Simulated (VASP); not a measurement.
# BaFeO3 (Pm-3m) in VASP: relaxation of cell and atoms with PBEsol+D3(BJ)

Aim: the relaxation of cell and atoms of BaFeO3 with PBEsol+D3(BJ).

All numbers are computed with VASP 6.6.1; they aren't measurements. Logs are shortened: lines on timing, memory, paths and dates and some standing lists are left out, and cuts for length are marked.

### Step 1. The cell of the first run

It takes space group Pm-3m (No. 221, cubic). Conventional cell: a = 4.020 Å, b = 4.020 Å, c = 4.020 Å, α = 90.00°, β = 90.00°, γ = 90.00°. Ba (site symmetry m-3m) has 12 O at 2.84 Å and 8 Fe at 3.48 Å within 3.7 Å. Within 2.7 Å of Fe (site symmetry m-3m) lie 6 O at 2.01 Å. Within 2.7 Å of O (site symmetry 4/mmm) lie 2 Fe at 2.01 Å.

### Step 2. Relaxation of cell and atoms, PBEsol+D3(BJ), collinear spin, ferromagnetic start

INCAR

```
PREC = Accurate ; ENCUT = 600
EDIFF = 1E-6 ; ISMEAR = -1
SIGMA = 0.1 ; LREAL = F
LASPH = T ; NELM = 150
ALGO = Normal ; ISIF = 3
LWAVE = F ; LCHARG = F
ISPIN = 2 ; MAGMOM = 0 4.5 0 0 0
LORBIT = 11 ; LMAXMIX = 4
GGA = PS ; IVDW = 12
IBRION = 2 ; NSW = 80
EDIFFG = -0.01
```

KPOINTS

```
Automatic mesh
0
Gamma
  6 6 6
```

POSCAR

```
BaFeO3
1.0
    4.0200000000      0.0000000000      0.0000000000
    0.0000000000      4.0200000000      0.0000000000
    0.0000000000      0.0000000000      4.0200000000
Ba Fe O
1 1 3
Direct
    0.0000000000      0.0000000000      0.0000000000
    0.5000000000      0.5000000000      0.5000000000
    0.5000000000      0.5000000000      0.0000000000
    0.0000000000      0.5000000000      0.5000000000
    0.5000000000      0.0000000000      0.5000000000
```

Potentials or basis: VASP PAW PBE potentials, release 64 (Ba_sv, Fe, O).

Started as:

```sh
cat potpaw_PBE.64/Ba_sv/POTCAR potpaw_PBE.64/Fe/POTCAR potpaw_PBE.64/O/POTCAR > POTCAR
mpirun -np 1 vasp_std > vasp.out
```

OUTCAR:

```text
PREC = Accurate
   ENCUT = 600
   EDIFF = 1E-6
   ISMEAR = -1
   LREAL = F
   LASPH = T
   NELM = 150
   ISIF = 3
   ISPIN = 2
   LORBIT = 11
   GGA = PS
   IVDW = 12
   IBRION = 2
   NSW = 80
   EDIFFG = -0.01
 IVDW          = 12

 ion  position               nearest neighbor table
   1  0.000  0.000  0.000-   3 2.84   4 2.84   5 2.84   4 2.84   5 2.84   3 2.84   4 2.84   4 2.84
                             3 2.84   5 2.84   5 2.84   3 2.84   2 3.48   2 3.48   2 3.48   2 3.48
   2  0.500  0.500  0.500-   3 2.01   4 2.01   5 2.01   3 2.01   5 2.01   4 2.01   1 3.48   1 3.48
                             1 3.48   1 3.48   1 3.48   1 3.48   1 3.48   1 3.48
   3  0.500  0.500  0.000-   2 2.01   2 2.01   1 2.84   1 2.84   1 2.84   1 2.84
   4  0.000  0.500  0.500-   2 2.01   2 2.01   1 2.84   1 2.84   1 2.84   1 2.84
   5  0.500  0.000  0.500-   2 2.01   2 2.01   1 2.84   1 2.84   1 2.84   1 2.84

  LATTYP: Found a simple cubic cell.
 ALAT       =     4.0200000000

  Lattice vectors:

 A1 = (   4.0200000000,   0.0000000000,   0.0000000000)
 A2 = (   0.0000000000,   4.0200000000,   0.0000000000)
 A3 = (   0.0000000000,   0.0000000000,   4.0200000000)

Analysis of symmetry for initial positions (statically):
=====================================================================
 Subroutine PRICEL returns:
 Original cell was already a primitive cell.

 Routine SETGRP: Setting up the symmetry group for a
 simple cubic supercell.

 Subroutine GETGRP returns: Found 48 space group operations
 (whereof 48 operations were pure point group operations)
 out of a pool of 48 trial point group operations.

The static configuration has the point symmetry O_h .

Analysis of symmetry for dynamics (positions and initial velocities):
=====================================================================
 Subroutine PRICEL returns:
 Original cell was already a primitive cell.

 Routine SETGRP: Setting up the symmetry group for a
 simple cubic supercell.

 Subroutine GETGRP returns: Found 48 space group operations
 (whereof 48 operations were pure point group operations)
 out of a pool of 48 trial point group operations.

The dynamic configuration has the point symmetry O_h .

Analysis of structural, dynamic, and magnetic symmetry:
=====================================================================
 Subroutine PRICEL returns:
 Original cell was already a primitive cell.

 Routine SETGRP: Setting up the symmetry group for a
 simple cubic supercell.

 Subroutine GETGRP returns: Found 48 space group operations
 (whereof 48 operations were pure point group operations)
 out of a pool of 48 trial point group operations.

The overall configuration has the point symmetry O_h .

 Subroutine INISYM returns: Found 48 space group operations
 (whereof 48 operations are pure point group operations),
 and found     1 'primitive' translations

----------------------------------------------------------------------------------------

                                     Primitive cell

  volume of cell :      64.9648

  direct lattice vectors                    reciprocal lattice vectors
     4.020000000  0.000000000  0.000000000     0.248756219  0.000000000  0.000000000
     0.000000000  4.020000000  0.000000000     0.000000000  0.248756219  0.000000000
     0.000000000  0.000000000  4.020000000     0.000000000  0.000000000  0.248756219

  length of vectors
     4.020000000  4.020000000  4.020000000     0.248756219  0.248756219  0.248756219

  position of ions in fractional coordinates (direct lattice)
     0.000000000  0.000000000  0.000000000
     0.500000000  0.500000000  0.500000000
     0.500000000  0.500000000  0.000000000
     0.000000000  0.500000000  0.500000000
     0.500000000  0.000000000  0.500000000

  ion indices of the primitive-cell ions
   primitive index   ion index
                 1           1
                 2           2
                 3           3
                 4           4
                 5           5

----------------------------------------------------------------------------------------

 KPOINTS: Automatic mesh

Automatic generation of k-mesh.
 Grid dimensions read from file:
 generate k-points for:    6    6    6

 Generating k-lattice:

  Cartesian coordinates                     Fractional coordinates (reciprocal lattice)
     0.041459370  0.000000000  0.000000000     0.166666667  0.000000000  0.000000000
     0.000000000  0.041459370  0.000000000     0.000000000  0.166666667  0.000000000
     0.000000000  0.000000000  0.041459370     0.000000000  0.000000000  0.166666667

  Length of vectors
     0.041459370  0.041459370  0.041459370

  Shift w.r.t. Gamma in fractional coordinates (k-lattice)
     0.000000000  0.000000000  0.000000000

 Subroutine IBZKPT returns following result:
 ===========================================

 Found     20 irreducible k-points:

 Following reciprocal coordinates:
            Coordinates               Weight
  0.000000  0.000000  0.000000      1.000000
  0.166667  0.000000  0.000000      6.000000
  0.333333  0.000000  0.000000      6.000000
  0.500000  0.000000  0.000000      3.000000
  0.166667  0.166667  0.000000     12.000000
  0.333333  0.166667  0.000000     24.000000
[... 12 lines left out ...]
  0.500000  0.500000  0.333333      6.000000
  0.500000  0.500000  0.500000      1.000000
   k-points           NKPTS =     20   k-points in BZ     NKDIM =     20   number of bands    NBANDS=     24
   number of dos      NEDOS =    301   number of ions     NIONS =      5
   total plane-waves  NPLWV =  32768
   dimension x,y,z NGX =    32 NGY =   32 NGZ =   32
   dimension x,y,z NGXF=    64 NGYF=   64 NGZF=   64
   ions per type =               1   1   3
   NGX,Y,Z   is equivalent  to a cutoff of  13.23, 13.23, 13.23 a.u.
   NGXF,Y,Z  is equivalent  to a cutoff of  26.47, 26.47, 26.47 a.u.
 SYSTEM =  unknown system
   PREC   = accura    normal or accurate (medium, high low for compatibility)
   ISTART =      0    job   : 0-new  1-cont  2-samecut
   ICHARG =      2    charge: 1-file 2-atom 10-const
   ISPIN  =      2    spin polarized calculation?
   LNONCOLLINEAR =      F non collinear calculations
   LSORBIT =      F    spin-orbit coupling
   LASPH  =      T    aspherical Exc in radial PAW
   ENCUT  =  600.0 eV  44.10 Ry    6.64 a.u.   8.03  8.03  8.03*2*pi/ulx,y,z
   NELM   =    150;   NELMIN=  2; NELMDL= -5     # of ELM steps
   EDIFF  = 0.1E-05   stopping-criterion for ELM
   LREAL  =      F    real-space projection
   EDIFFG = -.1E-01   stopping-criterion for IOM
   NSW    =     80    number of steps for IOM
   IBRION =      2    ionic relax: 0-MD 1-quasi-New 2-CG
   NFREE  =      1    steps in history (QN), initial steepest desc. (CG)
   ISIF   =      3    stress and relaxation
   ISYM   =      2    0-nonsym 1-usesym 2-fastsym
   POTIM  = 0.5000    time-step for ionic-motion
   TEBEG  =    0.0;   TEEND  =   0.0 temperature during run
   PSTRESS=    0.0 pullay stress
   NELECT =      36.0000    total number of electrons
   NUPDOWN=      -1.0000    fix difference up-down
   EMIN   =  10.00;   EMAX   =-10.00  energy-range for DOS
   EFERMI =   0.00;   METHOD = LEGACY
   ISMEAR =    -1;   SIGMA  =   0.10  broadening in eV -4-tet -1-fermi 0-gaus
   EFERMI_NEDOS =   21; number of points for ismear=-14 and -15
   IALGO  =     38    algorithm
   IMIX   =      4    mixing-type and parameters
     AMIX     =   0.40;   BMIX     =  1.00
     AMIX_MAG =   1.60;   BMIX_MAG =  1.00
  volume/ion in A,a.u.               =      12.99        87.68
  Fermi-wavevector in a.u.,A,eV,Ry     =   1.344672  2.541061 24.601267  1.808142
  Thomas-Fermi vector in A             =   2.472647
   LORBIT       =     11    0 simple, 1 ext, 2 COOP (PROOUT), +10 PAW based schemes
   GGA     = PS    functional components
   LHFCALC =     F    Hartree Fock is set to
   AEXX    =    0.0000 exact exchange contribution
   IVDW    =    12    specifies the selected vdW correction
   LEPSILON=     F    determine dielectric tensor
   LRPA    =     F    only Hartree local field effects (RPA)
 conjugate gradient relaxation of ions
 spin polarized calculation
  energy-cutoff  :      600.00
  volume of cell :       64.96
 maximum number of plane-waves:      2192
   NGX = 17   NGY = 17   NGZ = 17

--------------------------------------- Ionic step        1  -------------------------------------------

 number of electron      36.0000008 magnetization       3.8379066

 Free energy of the ion-electron system (eV)
  ---------------------------------------------------
  ext. energy  EPLUGINS =         0.00000000
  ---------------------------------------------------
  free energy    TOTEN  =       -36.29198427 eV

  energy without entropy =      -36.24318346  energy(sigma->0) =      -36.26758386

------------------------ aborting loop because EDIFF is reached ----------------------------------------

 Edisp (eV)   -0.96803

 E8    (eV) :    -0.6604

  FORCE on cell =-STRESS in cart. coord.  units (eV):
  Direction    XX          YY          ZZ          XY          YZ          ZX
  --------------------------------------------------------------------------------------
  -------------------------------------------------------------------------------------
  Total      -5.32357    -5.32357    -5.32357     0.00000     0.00000    -0.00000
  in kB    -131.29109  -131.29109  -131.29109     0.00000     0.00000    -0.00000
  external pressure =     -131.29 kB  Pullay stress =        0.00 kB
[... 153 lines left out ...]
  energy  without entropy=      -37.4878005456  energy(sigma->0) =      -37.51937963

--------------------------------------- Ionic step        5  -------------------------------------------

 number of electron      35.9999974 magnetization       3.4463824

 Free energy of the ion-electron system (eV)
  ---------------------------------------------------
  ext. energy  EPLUGINS =         0.00000000
  ---------------------------------------------------
  free energy    TOTEN  =       -36.47088034 eV

  energy without entropy =      -36.40771336  energy(sigma->0) =      -36.43929685

 E-fermi :   3.6703     XC(G=0): -11.9000

 val. band max:        3.6576019078   @ k =   0.3333   0.1667   0.0000
 cond. band min:       3.6960660798   @ k =   0.1667   0.1667   0.0000
 fundamental gap:      0.0384641720
 Fermi energy:         3.6703331447

 spin component 1

 k-point     1 :       0.0000    0.0000    0.0000
  band No.  band energies     occupation
      1     -21.4233      1.00000
      2     -14.5324      1.00000
      3     -13.4834      1.00000
      4     -13.4834      1.00000
      5      -6.6579      1.00000
      6      -6.6579      1.00000
[... 529 lines left out ...]
     23      10.1450      0.00000
     24      10.1450      0.00000
 Fermi energy:         3.6703331447

 spin component 2

 k-point     1 :       0.0000    0.0000    0.0000
  band No.  band energies     occupation
      1     -21.3945      1.00000
      2     -14.2438      1.00000
      3     -13.1389      1.00000
      4     -13.1389      1.00000
      5      -6.6128      1.00000
      6      -6.6128      1.00000
[... 565 lines left out ...]
  FREE ENERGIE OF THE ION-ELECTRON SYSTEM (eV)
  ---------------------------------------------------
  free  energy   TOTEN  =       -37.5510059957 eV

  energy  without entropy=      -37.4878390130  energy(sigma->0) =      -37.51942250

 reached required accuracy - stopping structural energy minimisation

 total charge

# of ion       s       p       d       tot
------------------------------------------
    1        2.009   5.643   0.390   8.042
    2        0.412   0.652   6.029   7.093
    3        1.560   3.403   0.000   4.964
    4        1.560   3.403   0.000   4.964
    5        1.560   3.403   0.000   4.964
--------------------------------------------------
tot          7.101  16.506   6.419  30.026

 magnetization (x)

# of ion       s       p       d       tot
------------------------------------------
    1        0.002   0.014   0.009   0.024
    2        0.014   0.012   2.742   2.768
    3        0.010   0.150   0.000   0.160
    4        0.010   0.150   0.000   0.160
    5        0.010   0.150   0.000   0.160
--------------------------------------------------
tot          0.045   0.476   2.751   3.273
```

Wall time 1.9 min (1 thread of Intel Xeon Platinum 8559C (Emerald Rapids), shared host); peak memory 0.26 GiB.

Results:

```yaml
Free_energy: -37.5510 eV
Relaxed_volume: 11.69 Å³/atom
Relaxed_cell: a = 3.881 Å, b = 3.881 Å, c = 3.881 Å, α = 90.00°, β = 90.00°, γ = 90.00°
Space_group_after_relaxing_to_0.1_Å: Pm-3m (No. 221)
Energy_gained_by_relaxing: 58.2 meV/atom
Ionic_steps: 5
Pressure_after_relaxing: -0.1 GPa
Net_moment: 3.45 μB per cell
Site_moments: Ba +0.02; Fe +2.77; O +0.16 μB
Valence_electrons_inside_the_program's_atomic_spheres: Ba 8.04; Fe 7.09; O 4.96
Dispersion_energy_per_atom: -0.216 eV
```

The path:
```
step  energy change (eV)  largest force (eV/Å)  pressure (GPa)  volume (Å³)
   1              0.0000                0.0000          -13.13        64.96
   2             -0.2099                0.0000            9.19        55.46
   3             -0.2910                0.0000           -0.17        58.47
   4             -0.2909                0.0000            0.19        58.35
   5             -0.2910                0.0000           -0.06        58.46
```

Final structure:
```cif
data_structure
_symmetry_space_group_name_H-M 'P 1'
_symmetry_Int_Tables_number 1
_cell_length_a 3.8811
_cell_length_b 3.8811
_cell_length_c 3.8811
_cell_angle_alpha 90.000
_cell_angle_beta 90.000
_cell_angle_gamma 90.000
_cell_volume 58.46
loop_
_atom_site_label
_atom_site_type_symbol
_atom_site_fract_x
_atom_site_fract_y
_atom_site_fract_z
_atom_site_occupancy
Ba1 Ba 0.00000 0.00000 0.00000 1
Fe1 Fe 0.50000 0.50000 0.50000 1
O1 O 0.50000 0.50000 0.00000 1
O2 O 0.00000 0.50000 0.50000 1
O3 O 0.50000 0.00000 0.50000 1
```

Caveat: the PAW data sets were made with another functional, which shifts forces and pressure a little; spin-orbit coupling is left out, which moves the levels of the heavy elements; a cell with one magnetic atom can't hold antiferromagnetic order, which such compounds often take; semilocal functionals often make such compounds metallic where correlation or magnetic order opens a gap, which also shifts bond lengths.
